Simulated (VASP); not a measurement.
# Ta2Se under strain, part 3 of 4

Aim: follow the pressure of Ta2Se through compression, expansion and shear. All runs use PBEsol. Left out of this account: 1 further run (fields: a reference on another mesh). The start is a cell from a database of measured crystal structures.

VASP 6.6.1; PBEsol; plane waves and PAW (Ta_pv, Se).

Still holding for the runs below: The k-mesh is coarse for a metal. Spin-orbit coupling is off here; with elements this heavy it splits and shifts levels by tenths of an eV or more.

So far, pressure (GPa): step 2 (bands, cell as listed) -2.66; step 3 (cell volume +4.0 %) -8.71; step 4 (cell volume +8.0 %) -13.6.

## Step 5: Bands, sheared, principal strains -1.4, -0.1, +1.4 %

The cell is sheared at fixed volume, which lowers its symmetry.

File INCAR:

```
SYSTEM = Ta2Se
PREC = Accurate
ENCUT = 400
EDIFF = 1E-06
NELM = 100
ISMEAR = -1
SIGMA = 0.05
LREAL = .FALSE.
ALGO = Normal
GGA = PS
NBANDS = 44
LASPH = .TRUE.
LORBIT = 11
LWAVE = .FALSE.
LCHARG = .FALSE.
KPAR = 4
```

File POSCAR:

```
Ta2Se
1.0
    3.4000690000      0.0216850000      0.0147610000
    0.0216850000      3.3889740000      0.0202190000
    0.0430030000      0.0589010000      9.7201960000
Ta Se
4 2
Direct
    0.5000000000      0.0000000000      0.7553000000
    0.0000000000      0.5000000000      0.2447000000
    0.5000000000      0.0000000000      0.0776000000
    0.0000000000      0.5000000000      0.9224000000
    0.5000000000      0.0000000000      0.3665000000
    0.0000000000      0.5000000000      0.6335000000
```

File KPOINTS:

```
Automatic mesh
0
Gamma
9 9 3
0 0 0
```

File KPOINTS_OPT:

```
Line mode
16
Line-mode
Reciprocal
 -0.50000000   0.00000000   0.00000000 X
  0.00000000   0.00000000   0.00000000 GAMMA

  0.00000000   0.00000000   0.00000000 GAMMA
  0.00000000   0.00000000  -0.50000000 Y

 -0.50000000   0.00000000  -0.50000000 L
  0.00000000   0.00000000   0.00000000 GAMMA

  0.00000000   0.00000000   0.00000000 GAMMA
  0.00000000  -0.50000000   0.00000000 Z

 -0.50000000  -0.50000000   0.00000000 N
  0.00000000   0.00000000   0.00000000 GAMMA

  0.00000000   0.00000000   0.00000000 GAMMA
  0.00000000  -0.50000000  -0.50000000 M

 -0.50000000  -0.50000000  -0.50000000 R
  0.00000000   0.00000000   0.00000000 GAMMA
```

Potentials, in the order of the species: Ta_pv and Se (PBE family, release 64).

Command:

```
mpirun -np 4 vasp_std
```

Output:

```text
[... set-up lines as in an earlier step ...]
 entering main loop
       N       E                     dE             d eps       ncg     rms          rms(c)
DAV:   1     0.459429839628E+03    0.45943E+03   -0.25378E+04 10744   0.104E+03
DAV:   2    -0.420426286698E+02   -0.50147E+03   -0.48225E+03 12228   0.339E+02
DAV:   3    -0.645137159627E+02   -0.22471E+02   -0.21937E+02 12904   0.691E+01
DAV:   4    -0.648623928313E+02   -0.34868E+00   -0.34709E+00 12632   0.859E+00
DAV:   5    -0.648659891181E+02   -0.35963E-02   -0.35949E-02 12560   0.842E-01    0.296E+01
DAV:   6    -0.620696741328E+02    0.27963E+01   -0.12731E+01 12760   0.236E+01    0.143E+01
DAV:   7    -0.616295472149E+02    0.44013E+00   -0.89123E+00 13268   0.123E+01    0.825E+00
DAV:   8    -0.607503854831E+02    0.87916E+00   -0.26234E+00 12672   0.104E+01    0.972E-01
DAV:   9    -0.607605028906E+02   -0.10117E-01   -0.18943E-01 12264   0.209E+00    0.540E-01
DAV:  10    -0.607593855416E+02    0.11173E-02   -0.58856E-03 13216   0.402E-01    0.207E-01
DAV:  11    -0.607590645767E+02    0.32096E-03   -0.11496E-03 13396   0.167E-01    0.959E-02
DAV:  12    -0.607590496789E+02    0.14898E-04   -0.20339E-04 12232   0.808E-02    0.229E-02
DAV:  13    -0.607590465174E+02    0.31615E-05   -0.26858E-05 12408   0.285E-02    0.154E-02
DAV:  14    -0.607590443743E+02    0.21431E-05   -0.49049E-06 11200   0.124E-02    0.257E-03
DAV:  15    -0.607590444723E+02   -0.97949E-07   -0.39584E-07  6212   0.354E-03
   1 F= -.60759044E+02 E0= -.60746566E+02  d E =-.249562E-01
 Start KPOINTS_OPT (optional k-point list driver)
k-point batch [1-112\112]
       N       E                     dE             ncg
DAV:   1    -0.102335253108E+05   -0.92142E+05     9880
DAV:   2    -0.665724665159E+05   -0.56339E+05    11268
DAV:   3    -0.691976885602E+05   -0.26252E+04    11908
DAV:   4    -0.692469457007E+05   -0.49257E+02    11552
DAV:   5    -0.692476511180E+05   -0.70542E+00    11368
DAV:   6    -0.692476684201E+05   -0.17302E-01    11760
DAV:   7    -0.692476689281E+05   -0.50806E-03    11644
DAV:   8    -0.692476689425E+05   -0.14403E-04     8844
DAV:   9    -0.692476689435E+05   -0.92003E-06     6720
```

Elapsed: 1.9 min, on 4 MPI ranks of Intel Xeon Platinum 8375C at 2.90GHz (Ice Lake), shared host; peak memory 2.3 GiB.

From OUTCAR (step 5):

```text
   k-points           NKPTS =    122   k-points in BZ     NKDIM =    122   number of bands    NBANDS=     44

   ENCUT  =  400.0 eV  29.40 Ry    5.42 a.u.   5.54  5.53 15.85*2*pi/ulx,y,z

   NELECT =      56.0000    total number of electrons

 E-fermi :   6.2859

 k-point     1 :       0.0000    0.0000    0.0000
  band No.  band energies     occupation
    ...
     22       3.1586      2.00000
     23       3.6245      2.00000
     24       3.7515      2.00000
     25       5.1065      2.00000
     26       6.0156      1.99106
     27       6.4177      0.13373
     28       6.5609      0.00814
     29       6.5674      0.00715
     30       6.6088      0.00313
     31       6.8652      0.00002
    ...

  Total       -2.8303938     -2.5113252     -0.7282779     -0.9298713     -0.4585288     -0.3119983
  in kB      -40.4918923    -35.9272662    -10.4188151    -13.3028303     -6.5597578     -4.4634786
  external PRESSURE =     -28.9459912 kB  Pullay stress =       0.0000000 kB

 POSITION                                       TOTAL-FORCE (eV/Angst)
 -----------------------------------------------------------------------------------
      1.73251      0.05533      7.34904        -0.033100     -0.048846      0.111580
      0.02137      1.70890      2.38864         0.033100      0.048846     -0.111580
      1.70337      0.01541      0.76167        -0.011024     -0.016497     -0.197128
      0.05051      1.74882      8.97602         0.011024      0.016497      0.197128
      1.71580      0.03243      3.56983        -0.050200     -0.074869     -0.025076
      0.03808      1.73180      6.16785         0.050200      0.074869      0.025076
 -----------------------------------------------------------------------------------
    total drift:                                0.000000      0.000000      0.000000

  FREE ENERGIE OF THE ION-ELECTRON SYSTEM (eV)
  ---------------------------------------------------
  free  energy   TOTEN  =       -60.7590444723 eV

  energy  without entropy=      -60.7340882506  energy(sigma->0) =      -60.74656636

[... 1 part as in an earlier step ...]

[... 14 further parts left out ...]
```

The path and its labels are those of the sheared lattice, so a letter need not mean the same point as in the unstrained cell.

This step gave:

- irreducible k-points: 122
- symmetry operations: 2
- free energy (TOTEN): -60.7590 eV
- energy at zero smearing: -60.7466 eV
- Fermi energy: 6.286 eV
- pressure: -2.895 GPa

The electronic bands at the labelled points (eV, zero at the Fermi level; # counts the bands kept):

```tsv
point	#11	#12	#13	#14	#15	#16	#17	#18
X	-1.40	-1.37	-1.19	-1.15	0.63	0.66	1.25	1.27
0.53 of the way	-1.31	-1.21	-0.40	-0.22	0.12	0.53	0.71	0.99
Γ	-1.18	-0.27	0.13	0.28	0.28	0.32	0.58	1.20
0.53 of the way	-1.15	-0.27	0.13	0.27	0.28	0.32	0.57	0.99
Y	-1.13	-0.27	0.13	0.27	0.28	0.31	0.56	0.88
jump to L	-1.45	-1.45	-1.00	-0.99	0.82	0.84	1.51	1.54
0.47 of the way	-1.38	-1.11	-0.38	-0.17	0.19	0.22	0.70	0.85
Γ	-1.18	-0.27	0.13	0.28	0.28	0.32	0.58	1.20
0.53 of the way	-1.44	-1.40	-0.35	-0.15	0.09	0.18	0.93	1.12
Z	-1.41	-1.39	-1.19	-1.13	0.62	0.66	1.22	1.25
jump to N	-1.82	-1.82	-0.52	-0.37	1.28	1.35	2.53	2.66
0.47 of the way	-2.25	-1.75	-1.37	-0.59	0.35	0.87	1.87	1.90
Γ	-1.18	-0.27	0.13	0.28	0.28	0.32	0.58	1.20
0.47 of the way	-1.24	-1.04	-0.37	-0.31	0.22	0.48	0.58	0.86
M	-1.49	-1.48	-0.99	-0.98	0.82	0.84	1.48	1.52
jump to R	-1.81	-1.81	-0.49	-0.34	0.74	0.80	2.62	2.72
0.53 of the way	-1.95	-1.63	-1.24	-0.47	0.32	0.93	1.39	1.78
Γ	-1.18	-0.27	0.13	0.28	0.28	0.32	0.58	1.20
```

Of the projections kept (Ta, Se), the largest for each band there; the rest of the weight can lie on other orbitals:

```tsv
point	#11	#12	#13	#14	#15	#16	#17	#18
X	Ta 0.95	Ta 0.92	Ta 0.77	Ta 0.71	Ta 0.92	Ta 0.92	Ta 0.79	Ta 0.79
Γ	Ta 0.96	Ta 0.99	Ta 0.99	Ta 0.99	Ta 0.93	Ta 0.93	Ta 0.97	Ta 0.65
Y	Ta 0.96	Ta 0.99	Ta 0.99	Ta 0.95	Ta 1.00	Ta 0.94	Ta 0.96	Ta 0.74
L	Ta 0.95	Ta 0.95	Ta 0.93	Ta 0.93	Ta 0.87	Ta 0.88	Ta 0.80	Ta 0.80
Γ	Ta 0.96	Ta 0.99	Ta 0.99	Ta 0.99	Ta 0.93	Ta 0.93	Ta 0.97	Ta 0.65
Z	Ta 0.81	Ta 0.90	Ta 0.79	Ta 0.70	Ta 0.92	Ta 0.92	Ta 0.79	Ta 0.79
```

Force by atom:

```tsv
atom	x (eV/Å)	y (eV/Å)	z (eV/Å)	size
Ta1	-0.033	-0.049	0.112	0.126
Ta2	0.033	0.049	-0.112	0.126
Ta3	-0.011	-0.016	-0.197	0.198
Ta4	0.011	0.016	0.197	0.198
Se5	-0.050	-0.075	-0.025	0.094
Se6	0.050	0.075	0.025	0.094
```

 The pressure is -2.89 GPa, and the symmetry operations fall from 16 to 2.

## Step 6: Bands, volume times 0.96

The cell is compressed evenly, with fractional positions held.

INCAR is that of step 5.

POSCAR: that of step 5 with these lines changed.

```diff
@@ -2,5 +2,5 @@
 1.0
-    3.4000690000      0.0216850000      0.0147610000
-    0.0216850000      3.3889740000      0.0202190000
-    0.0430030000      0.0589010000      9.7201960000
+    3.3293863003      0.0000000000      0.0000000000
+    0.0000000000      3.3293863003      0.0000000000
+    0.0000000000      0.0000000000      9.6991188459
 Ta Se
```

KPOINTS is that of step 5.

File KPOINTS_OPT:

```
Line mode
16
Line-mode
Reciprocal
  0.00000000   0.00000000   0.00000000 GAMMA
  0.00000000   0.50000000   0.00000000 X

  0.00000000   0.50000000   0.00000000 X
  0.50000000   0.50000000   0.00000000 M

  0.50000000   0.50000000   0.00000000 M
  0.00000000   0.00000000   0.00000000 GAMMA

  0.00000000   0.00000000   0.00000000 GAMMA
  0.00000000   0.00000000   0.50000000 Z

  0.00000000   0.00000000   0.50000000 Z
  0.00000000   0.50000000   0.50000000 R

  0.00000000   0.50000000   0.50000000 R
  0.50000000   0.50000000   0.50000000 A

  0.50000000   0.50000000   0.50000000 A
  0.00000000   0.00000000   0.50000000 Z

  0.00000000   0.50000000   0.00000000 X
  0.00000000   0.50000000   0.50000000 R

  0.50000000   0.50000000   0.00000000 M
  0.50000000   0.50000000   0.50000000 A
```

Command:

```
mpirun -np 4 vasp_std
```

Output:

```text
[... set-up lines as in an earlier step ...]
 entering main loop
       N       E                     dE             d eps       ncg     rms          rms(c)
DAV:   1     0.463000880274E+03    0.46300E+03   -0.25321E+04  2640   0.105E+03
DAV:   2    -0.418799105748E+02   -0.50488E+03   -0.48548E+03  3004   0.343E+02
DAV:   3    -0.645401119317E+02   -0.22660E+02   -0.22104E+02  3156   0.703E+01
DAV:   4    -0.648876975998E+02   -0.34759E+00   -0.34608E+00  3060   0.861E+00
DAV:   5    -0.648910342762E+02   -0.33367E-02   -0.33353E-02  3060   0.827E-01    0.320E+01
DAV:   6    -0.620699058579E+02    0.28211E+01   -0.12956E+01  3120   0.246E+01    0.157E+01
DAV:   7    -0.617197771844E+02    0.35013E+00   -0.95368E+00  3216   0.132E+01    0.896E+00
DAV:   8    -0.607410101372E+02    0.97877E+00   -0.29786E+00  3080   0.109E+01    0.961E-01
DAV:   9    -0.607529084019E+02   -0.11898E-01   -0.20856E-01  3016   0.219E+00    0.593E-01
DAV:  10    -0.607512429936E+02    0.16654E-02   -0.65002E-03  3224   0.435E-01    0.228E-01
DAV:  11    -0.607509271264E+02    0.31587E-03   -0.12530E-03  3212   0.170E-01    0.845E-02
DAV:  12    -0.607509175876E+02    0.95387E-05   -0.15924E-04  3040   0.759E-02    0.234E-02
DAV:  13    -0.607509192611E+02   -0.16734E-05   -0.14662E-05  3008   0.212E-02    0.729E-03
DAV:  14    -0.607509174749E+02    0.17861E-05   -0.12804E-06  1660   0.649E-03    0.178E-03
DAV:  15    -0.607509174049E+02    0.70007E-07   -0.21981E-07  1508   0.229E-03
   1 F= -.60750917E+02 E0= -.60737218E+02  d E =-.273988E-01
 Start KPOINTS_OPT (optional k-point list driver)
k-point batch [1-30\144]
       N       E                     dE             ncg
DAV:   1    -0.232771059961E+04   -0.37855E+05     2648
DAV:   2    -0.175474849759E+05   -0.15220E+05     3004
DAV:   3    -0.182544927595E+05   -0.70701E+03     3200
DAV:   4    -0.182665342872E+05   -0.12042E+02     3100
DAV:   5    -0.182666770584E+05   -0.14277E+00     3056
DAV:   6    -0.182666804118E+05   -0.33534E-02     3148
DAV:   7    -0.182666805208E+05   -0.10899E-03     3108
DAV:   8    -0.182666805249E+05   -0.41749E-05     2436
DAV:   9    -0.182666805251E+05   -0.21456E-06     1832
[...]
k-point batch [121-144\144]
       N       E                     dE             ncg
DAV:   1     0.701661134089E+04   -0.47317E+05     2136
DAV:   2    -0.502037522946E+04   -0.12037E+05     2392
DAV:   3    -0.556000783739E+04   -0.53963E+03     2524
DAV:   4    -0.556825124417E+04   -0.82434E+01     2544
DAV:   5    -0.556832796421E+04   -0.76720E-01     2528
DAV:   6    -0.556832922524E+04   -0.12610E-02     2568
DAV:   7    -0.556832925142E+04   -0.26186E-04     2528
DAV:   8    -0.556832925207E+04   -0.64913E-06     1940
```

It took 63 s on 4 MPI ranks; peak memory 1.1 GiB.

Parts of OUTCAR (step 6):

```text
   ENCUT  =  400.0 eV  29.40 Ry    5.42 a.u.   5.43  5.43 15.82*2*pi/ulx,y,z

   NELECT =      56.0000    total number of electrons

 E-fermi :   6.6850

 k-point     1 :       0.0000    0.0000    0.0000
  band No.  band energies     occupation
    ...
     22       3.4638      2.00000
     23       4.0503      2.00000
     24       4.0503      2.00000
     25       5.3061      2.00000
     26       6.5216      1.92665
     27       6.8393      0.08753
     28       6.8393      0.08753
     29       7.0997      0.00050
     30       7.0997      0.00050
     31       7.3723      0.00000
    ...

  Total        3.5550413      3.5550413      2.6178594      0.0000000      0.0000000      0.0000000
  in kB       52.9778804     52.9778804     39.0118224      0.0000000      0.0000000      0.0000000
  external PRESSURE =      48.3225277 kB  Pullay stress =       0.0000000 kB

 POSITION                                       TOTAL-FORCE (eV/Angst)
 -----------------------------------------------------------------------------------
      1.66469      0.00000      7.32574        -0.000000      0.000000      0.018082
      0.00000      1.66469      2.37337         0.000000      0.000000     -0.018082
      1.66469      0.00000      0.75265         0.000000      0.000000     -0.202073
      0.00000      1.66469      8.94647        -0.000000      0.000000      0.202073
      1.66469      0.00000      3.55473        -0.000000      0.000000      0.330290
      0.00000      1.66469      6.14439        -0.000000      0.000000     -0.330290
 -----------------------------------------------------------------------------------
    total drift:                                0.000000      0.000000      0.000000

  FREE ENERGIE OF THE ION-ELECTRON SYSTEM (eV)
  ---------------------------------------------------
  free  energy   TOTEN  =       -60.7509174049 eV

  energy  without entropy=      -60.7235185908  energy(sigma->0) =      -60.73721800

[... 5 parts as in an earlier step ...]

[... 11 further parts left out ...]
```

Numbers from this step:

* irreducible k-points: 30
* symmetry operations: 16
* free energy (TOTEN): -60.7509 eV
* energy at zero smearing: -60.7372 eV
* Fermi energy: 6.685 eV
* pressure: 4.832 GPa

Electronic bands along the path, in eV, zero at the Fermi level; # counts the bands kept:

```tsv
point	#11	#12	#13	#14	#15	#16	#17	#18
Γ	-1.38	-0.16	0.15	0.15	0.41	0.41	0.69	1.31
0.47 of the way	-1.40	-1.25	-0.46	-0.19	0.09	0.60	0.80	1.03
X	-1.47	-1.47	-1.17	-1.17	0.60	0.60	1.30	1.30
0.47 of the way	-1.80	-1.80	-1.39	-1.39	0.40	0.40	2.43	2.43
M	-2.01	-2.01	-0.30	-0.30	1.34	1.34	2.92	2.92
0.53 of the way	-2.11	-1.68	-1.42	-0.05	0.21	0.81	1.72	1.73
Γ	-1.38	-0.16	0.15	0.15	0.41	0.41	0.69	1.31
0.53 of the way	-1.35	-0.16	0.15	0.15	0.40	0.40	0.68	1.11
Z	-1.33	-0.16	0.15	0.15	0.40	0.40	0.68	0.99
0.53 of the way	-1.44	-0.89	-0.66	-0.13	0.22	0.30	0.59	0.77
R	-1.51	-1.51	-1.04	-1.04	0.81	0.81	1.56	1.56
0.47 of the way	-1.85	-1.85	-1.29	-1.29	0.26	0.26	2.36	2.36
A	-2.01	-2.01	-0.26	-0.26	0.76	0.76	2.96	2.96
0.53 of the way	-1.90	-1.69	-1.37	-0.94	0.00	1.21	1.41	2.02
Z	-1.33	-0.16	0.15	0.15	0.40	0.40	0.68	0.99
jump to X	-1.47	-1.47	-1.17	-1.17	0.60	0.60	1.30	1.30
0.53 of the way	-1.49	-1.49	-1.07	-1.07	0.71	0.71	1.43	1.43
R	-1.51	-1.51	-1.04	-1.04	0.81	0.81	1.56	1.56
jump to M	-2.01	-2.01	-0.30	-0.30	1.34	1.34	2.92	2.92
0.53 of the way	-2.01	-2.01	-0.28	-0.28	1.01	1.01	2.94	2.94
A	-2.01	-2.01	-0.26	-0.26	0.76	0.76	2.96	2.96
```

Of the projections kept (Ta, Se), the largest for each band there; the rest of the weight can lie on other orbitals:

```tsv
point	#11	#12	#13	#14	#15	#16	#17	#18
Γ	Ta 0.95	Ta 0.99	Ta 0.99	Ta 0.99	Ta 0.92	Ta 0.92	Ta 0.97	Ta 0.63
X	Ta 0.95	Ta 0.95	Ta 0.75	Ta 0.75	Ta 0.92	Ta 0.92	Ta 0.79	Ta 0.79
M	Ta 0.99	Ta 0.99	Ta 0.97	Ta 0.97	Ta 0.88	Ta 0.88	Ta 0.91	Ta 0.91
Γ	Ta 0.95	Ta 0.99	Ta 0.99	Ta 0.99	Ta 0.92	Ta 0.92	Ta 0.97	Ta 0.63
Z	Ta 0.96	Ta 0.99	Ta 0.99	Ta 0.99	Ta 0.94	Ta 0.94	Ta 0.97	Ta 0.57
R	Ta 0.95	Ta 0.95	Ta 0.92	Ta 0.92	Ta 0.87	Ta 0.87	Ta 0.80	Ta 0.80
```

Force by atom:

```tsv
atom	x (eV/Å)	y (eV/Å)	z (eV/Å)	size
Ta1	0.000	0.000	0.018	0.018
Ta2	0.000	0.000	-0.018	0.018
Ta3	0.000	0.000	-0.202	0.202
Ta4	0.000	0.000	0.202	0.202
Se5	0.000	0.000	0.330	0.330
Se6	0.000	0.000	-0.330	0.330
```

 The pressure is 4.83 GPa.

For the pressure, step 2 gave -2.66 GPa; this run, with cell volume -4.0 %, gives 4.83 GPa.

(Part 3 of 4 ends here.)

[Lines on the potential files, build, host, timing and source positions are cut from VASP's logs without a mark.]

[Logs are printed without paths, hosts, clocks, repeated set-up lines and the standing remarks that a program may print on its own settings, such as how far it seeks lower states.]

[Hosts, paths, dates, database ids (printed as entryN), source tags and the programs' standing remarks are cut or masked in the printed files.]

[A measured line is paired with the nearest computed mode of its activity, which favours agreement.]

[In band tables of VASP the shares of atoms and orbitals are scaled to a sum of 1 inside the atoms' spheres.]
